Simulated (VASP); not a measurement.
# ZnAg3 (Pm-3m) in VASP: single point with LDA

Aim: the single point of ZnAg3 with LDA.

Program: VASP 6.6.1. These are calculated values, not measurements. Logs are shortened: lines on timing, memory, paths and dates and some standing lists are left out, and cuts for length are marked.

## 1. The cell of the first run

Symmetry: Pm-3m, No. 221, cubic system. The conventional cell has a = 3.957 Å, b = 3.957 Å, c = 3.957 Å, α = 90.00°, β = 90.00°, γ = 90.00°. Zn (site symmetry m-3m) is surrounded by 12 Ag at 2.80 Å. Ag (site symmetry 4/mmm) has 4 Zn at 2.80 Å and 8 Ag at 2.80 Å as nearest neighbours.

The cell comes from a database or a generator and needn't be the stable form of this composition.

## 2. Single point, LDA (functional LDA, strained and moved within the space group)

INCAR

```
SYSTEM = ZnAg3
PREC = Accurate ; ENCUT = 520
EDIFF = 1E-7 ; ISMEAR = 0
SIGMA = 0.1 ; LREAL = .FALSE.
LASPH = .TRUE. ; NELM = 100
ALGO = Normal ; ISIF = 2
LWAVE = .FALSE. ; LCHARG = .FALSE.
NBANDS = 30
```

KPOINTS

```
Automatic mesh
0
G
  10 10 10
  0 0 0
```

POSCAR

```
ZnAg3
1.0
    3.9567279175      0.0000000000      0.0000000000
    0.0000000000      3.9567279175      0.0000000000
    0.0000000000      0.0000000000      3.9567279175
Zn Ag
1 3
Direct
    0.0000000000      0.0000000000      0.0000000000
    0.0000000000      0.5000000000      0.5000000000
    0.5000000000      0.0000000000      0.5000000000
    0.5000000000      0.5000000000      0.0000000000
```

Potentials or basis: VASP PAW LDA potentials, release 64 (Zn, Ag).

Command:

```console
$ cat potpaw_LDA.64/Zn/POTCAR potpaw_LDA.64/Ag/POTCAR > POTCAR
$ mpirun -np 1 vasp_std > vasp.out
```

OUTCAR:

```text
SYSTEM = ZnAg3
   PREC = Accurate
   ENCUT = 520
   EDIFF = 1E-7
   ISMEAR = 0
   LREAL = .FALSE.
   LASPH = .TRUE.
   NELM = 100
   ISIF = 2

 ion  position               nearest neighbor table
   1  0.000  0.000  0.000-   2 2.80   3 2.80   4 2.80   2 2.80   3 2.80   2 2.80   4 2.80   2 2.80
                             3 2.80   4 2.80   3 2.80   4 2.80
   2  0.000  0.500  0.500-   1 2.80   3 2.80   4 2.80   1 2.80   4 2.80   1 2.80   3 2.80   1 2.80
                             3 2.80   4 2.80   4 2.80   3 2.80
   3  0.500  0.000  0.500-   1 2.80   2 2.80   4 2.80   1 2.80   4 2.80   2 2.80   4 2.80   4 2.80
                             1 2.80   2 2.80   1 2.80   2 2.80
   4  0.500  0.500  0.000-   1 2.80   2 2.80   3 2.80   2 2.80   3 2.80   1 2.80   3 2.80   3 2.80
                             1 2.80   2 2.80   2 2.80   1 2.80

  LATTYP: Found a simple cubic cell.
 ALAT       =     3.9567279175

  Lattice vectors:

 A1 = (   3.9567279175,   0.0000000000,   0.0000000000)
 A2 = (   0.0000000000,   3.9567279175,   0.0000000000)
 A3 = (   0.0000000000,   0.0000000000,   3.9567279175)

Analysis of symmetry for initial positions (statically):
=====================================================================
 Subroutine PRICEL returns:
 Original cell was already a primitive cell.

 Routine SETGRP: Setting up the symmetry group for a
 simple cubic supercell.

 Subroutine GETGRP returns: Found 48 space group operations
 (whereof 48 operations were pure point group operations)
 out of a pool of 48 trial point group operations.

The static configuration has the point symmetry O_h .

Analysis of symmetry for dynamics (positions and initial velocities):
=====================================================================
 Subroutine PRICEL returns:
 Original cell was already a primitive cell.

 Routine SETGRP: Setting up the symmetry group for a
 simple cubic supercell.

 Subroutine GETGRP returns: Found 48 space group operations
 (whereof 48 operations were pure point group operations)
 out of a pool of 48 trial point group operations.

The dynamic configuration has the point symmetry O_h .

 Subroutine INISYM returns: Found 48 space group operations
 (whereof 48 operations are pure point group operations),
 and found     1 'primitive' translations

----------------------------------------------------------------------------------------

                                     Primitive cell

  volume of cell :      61.9453

  direct lattice vectors                    reciprocal lattice vectors
     3.956727917  0.000000000  0.000000000     0.252734083  0.000000000  0.000000000
     0.000000000  3.956727917  0.000000000     0.000000000  0.252734083  0.000000000
     0.000000000  0.000000000  3.956727917     0.000000000  0.000000000  0.252734083

  length of vectors
     3.956727917  3.956727917  3.956727917     0.252734083  0.252734083  0.252734083

  position of ions in fractional coordinates (direct lattice)
     0.000000000  0.000000000  0.000000000
     0.000000000  0.500000000  0.500000000
     0.500000000  0.000000000  0.500000000
     0.500000000  0.500000000  0.000000000

  ion indices of the primitive-cell ions
   primitive index   ion index
                 1           1
                 2           2
                 3           3
                 4           4

----------------------------------------------------------------------------------------

 KPOINTS: Automatic mesh

Automatic generation of k-mesh.
 Grid dimensions read from file:
 generate k-points for:   10   10   10

 Generating k-lattice:

  Cartesian coordinates                     Fractional coordinates (reciprocal lattice)
     0.025273408  0.000000000  0.000000000     0.100000000  0.000000000  0.000000000
     0.000000000  0.025273408  0.000000000     0.000000000  0.100000000  0.000000000
     0.000000000  0.000000000  0.025273408     0.000000000  0.000000000  0.100000000

  Length of vectors
     0.025273408  0.025273408  0.025273408

  Shift w.r.t. Gamma in fractional coordinates (k-lattice)
     0.000000000  0.000000000  0.000000000

 Subroutine IBZKPT returns following result:
 ===========================================

 Found     56 irreducible k-points:

 Following reciprocal coordinates:
            Coordinates               Weight
  0.000000  0.000000  0.000000      1.000000
  0.100000  0.000000  0.000000      6.000000
  0.200000  0.000000  0.000000      6.000000
  0.300000  0.000000  0.000000      6.000000
  0.400000  0.000000  0.000000      6.000000
  0.500000  0.000000  0.000000      3.000000
[... 16 lines left out ...]
  0.200000  0.100000  0.100000     24.000000
  0.300000  0.100000  0.100000     24.000000
 [... further k-points ...]
   k-points           NKPTS =     56   k-points in BZ     NKDIM =     56   number of bands    NBANDS=     30
   number of dos      NEDOS =    301   number of ions     NIONS =      4
   total plane-waves  NPLWV =  27000
   dimension x,y,z NGX =    30 NGY =   30 NGZ =   30
   dimension x,y,z NGXF=    60 NGYF=   60 NGZF=   60
   ions per type =               1   3
   NGX,Y,Z   is equivalent  to a cutoff of  12.60, 12.60, 12.60 a.u.
   NGXF,Y,Z  is equivalent  to a cutoff of  25.21, 25.21, 25.21 a.u.
 SYSTEM =  ZnAg3
   PREC   = accura    normal or accurate (medium, high low for compatibility)
   ISTART =      0    job   : 0-new  1-cont  2-samecut
   ICHARG =      2    charge: 1-file 2-atom 10-const
   ISPIN  =      1    spin polarized calculation?
   LNONCOLLINEAR =      F non collinear calculations
   LSORBIT =      F    spin-orbit coupling
   LASPH  =      T    aspherical Exc in radial PAW
   ENCUT  =  520.0 eV  38.22 Ry    6.18 a.u.   7.36  7.36  7.36*2*pi/ulx,y,z
   NELM   =    100;   NELMIN=  2; NELMDL= -5     # of ELM steps
   EDIFF  = 0.1E-06   stopping-criterion for ELM
   LREAL  =      F    real-space projection
   EDIFFG = 0.1E-05   stopping-criterion for IOM
   NSW    =      0    number of steps for IOM
   IBRION =     -1    ionic relax: 0-MD 1-quasi-New 2-CG
   NFREE  =      0    steps in history (QN), initial steepest desc. (CG)
   ISIF   =      2    stress and relaxation
   ISYM   =      2    0-nonsym 1-usesym 2-fastsym
   POTIM  = 0.5000    time-step for ionic-motion
   TEBEG  =    0.0;   TEEND  =   0.0 temperature during run
   PSTRESS=    0.0 pullay stress
   NELECT =      45.0000    total number of electrons
   NUPDOWN=      -1.0000    fix difference up-down
   EMIN   =  10.00;   EMAX   =-10.00  energy-range for DOS
   EFERMI =   0.00;   METHOD = LEGACY
   ISMEAR =     0;   SIGMA  =   0.10  broadening in eV -4-tet -1-fermi 0-gaus
   EFERMI_NEDOS =   21; number of points for ismear=-14 and -15
   IALGO  =     38    algorithm
   IMIX   =      4    mixing-type and parameters
     AMIX     =   0.40;   BMIX     =  1.00
     AMIX_MAG =   1.60;   BMIX_MAG =  1.00
  volume/ion in A,a.u.               =      15.49       104.51
  Fermi-wavevector in a.u.,A,eV,Ry     =   1.471667  2.781047 29.467540  2.165803
  Thomas-Fermi vector in A             =   2.586775
   LORBIT       =      0    0 simple, 1 ext, 2 COOP (PROOUT), +10 PAW based schemes
   GGA     = CA    functional components
   LHFCALC =     F    Hartree Fock is set to
   AEXX    =    0.0000 exact exchange contribution
   IVDW    =     0    specifies the selected vdW correction
   LEPSILON=     F    determine dielectric tensor
   LRPA    =     F    only Hartree local field effects (RPA)
 non-spin polarized calculation
 Gauss-broadening in eV      SIGMA  =   0.10
  energy-cutoff  :      520.00
  volume of cell :       61.95
 maximum number of plane-waves:      1743
 NGX is ok and might be reduce to    30
   NGX = 15   NGY = 15   NGZ = 15

 number of electron      45.0000038 magnetization

 Free energy of the ion-electron system (eV)
  ---------------------------------------------------
  ext. energy  EPLUGINS =         0.00000000
  ---------------------------------------------------
  free energy    TOTEN  =       -13.38631078 eV

  energy without entropy =      -13.38091602  energy(sigma->0) =      -13.38361340

 E-fermi :   7.9858     XC(G=0): -12.8295

 val. band max:        7.9269278626   @ k =   0.2000   0.2000   0.1000
 cond. band min:       8.0528006719   @ k =   0.1000   0.1000   0.0000
 fundamental gap:      0.1258728093
 Fermi energy:         7.9858180139

 k-point     1 :       0.0000    0.0000    0.0000
  band No.  band energies     occupation
      1      -1.2099      2.00000
      2       0.0680      2.00000
      3       0.0680      2.00000
      4       0.1981      2.00000
      5       0.1981      2.00000
      6       0.1981      2.00000
[... 22 lines left out ...]
     29      17.3047      0.00000
     30      17.3047      0.00000

 k-point     2 :       0.1000    0.0000    0.0000
  band No.  band energies     occupation
      1      -1.1023      2.00000
      2       0.0952      2.00000
      3       0.0972      2.00000
      4       0.2131      2.00000
      5       0.2236      2.00000
      6       0.2236      2.00000
[... 22 lines left out ...]
     29      17.2183      0.00000
     30      17.2183      0.00000

 k-point     3 :       0.2000    0.0000    0.0000
  band No.  band energies     occupation
      1      -0.7876      2.00000
      2       0.1659      2.00000
      3       0.1789      2.00000
      4       0.2533      2.00000
      5       0.2945      2.00000
      6       0.2945      2.00000
[... 22 lines left out ...]
     29      16.6431      0.00000
     30      16.9737      0.00000

 k-point     4 :       0.3000    0.0000    0.0000
  band No.  band energies     occupation
      1      -0.3043      2.00000
      2       0.2523      2.00000
      3       0.3057      2.00000
      4       0.3062      2.00000
      5       0.3920      2.00000
      6       0.3920      2.00000
[... 616 lines left out ...]
     29      16.9818      0.00000
     30      16.9818      0.00000

 k-point    23 :       0.2000    0.1000    0.1000
  band No.  band energies     occupation
      1      -0.5935      2.00000
      2       0.2028      2.00000
      3       0.2170      2.00000
      4       0.2986      2.00000
      5       0.3274      2.00000
      6       0.3393      2.00000
[... 22 lines left out ...]
     29      16.3770      0.00000
     30      17.4214      0.00000

 k-point    24 :       0.3000    0.1000    0.1000
  band No.  band energies     occupation
      1      -0.1427      2.00000
      2       0.2808      2.00000
      3       0.3105      2.00000
      4       0.3582      2.00000
      5       0.4084      2.00000
      6       0.4546      2.00000
[... 22 lines left out ...]
     29      17.4263      0.00000
     30      18.1338      0.00000

 [... further k-points ...]

------------------------ aborting loop because EDIFF is reached ----------------------------------------

  FORCE on cell =-STRESS in cart. coord.  units (eV):
  Direction    XX          YY          ZZ          XY          YZ          ZX
  --------------------------------------------------------------------------------------
  -------------------------------------------------------------------------------------
  Total       -0.2211850     -0.2211850     -0.2211850      0.0000000      0.0000000     -0.0000000
  in kB       -5.7208130     -5.7208130     -5.7208130      0.0000000      0.0000000     -0.0000000
  external PRESSURE =      -5.7208130 kB  Pullay stress =       0.0000000 kB

 VOLUME and BASIS-vectors are now :
 -----------------------------------------------------------------------------
  energy-cutoff  :      520.00
  volume of cell :       61.95
      direct lattice vectors                 reciprocal lattice vectors
     3.956727917  0.000000000  0.000000000     0.252734083  0.000000000  0.000000000
     0.000000000  3.956727917  0.000000000     0.000000000  0.252734083  0.000000000
     0.000000000  0.000000000  3.956727917     0.000000000  0.000000000  0.252734083

 POSITION                                       TOTAL-FORCE (eV/Angst)
 -----------------------------------------------------------------------------------
      0.00000      0.00000      0.00000         0.000000      0.000000      0.000000
      0.00000      1.97836      1.97836         0.000000      0.000000      0.000000
      1.97836      0.00000      1.97836         0.000000      0.000000      0.000000
      1.97836      1.97836      0.00000         0.000000      0.000000      0.000000
 -----------------------------------------------------------------------------------
    total drift:                                0.000000      0.000000     -0.000000

  FREE ENERGIE OF THE ION-ELECTRON SYSTEM (eV)
  ---------------------------------------------------
  free  energy   TOTEN  =       -13.3863107780 eV

  energy  without entropy=      -13.3809160222  energy(sigma->0) =      -13.38361340
```

It took 53 s on 1 thread of Intel Xeon 6975P-C (Granite Rapids), shared host; peak memory 0.21 GiB.

What came out:

* Free energy: -13.3863 eV
* Pressure: -0.6 GPa
* Band gap on the k mesh: none (metal or under the smearing width)

Levels at points of the mesh, in eV from the Fermi level:
```csv
k point,band 19,band 20,band 21,band 22,band 23,band 24,band 25,band 26
"(0.00, 0.00, 0.00)",-2.94,-2.94,-2.94,0.57,0.57,0.57,4.72,6.27
"(0.50, 0.00, 0.00)",-4.30,-4.14,-3.68,-2.93,4.74,4.74,4.81,5.27
"(0.50, 0.50, 0.00)",-4.13,-4.12,-2.25,-2.15,-0.95,-0.95,6.92,7.32
"(0.50, 0.50, 0.50)",-3.19,-3.19,-1.63,-1.63,-1.63,-0.81,1.28,3.11
```
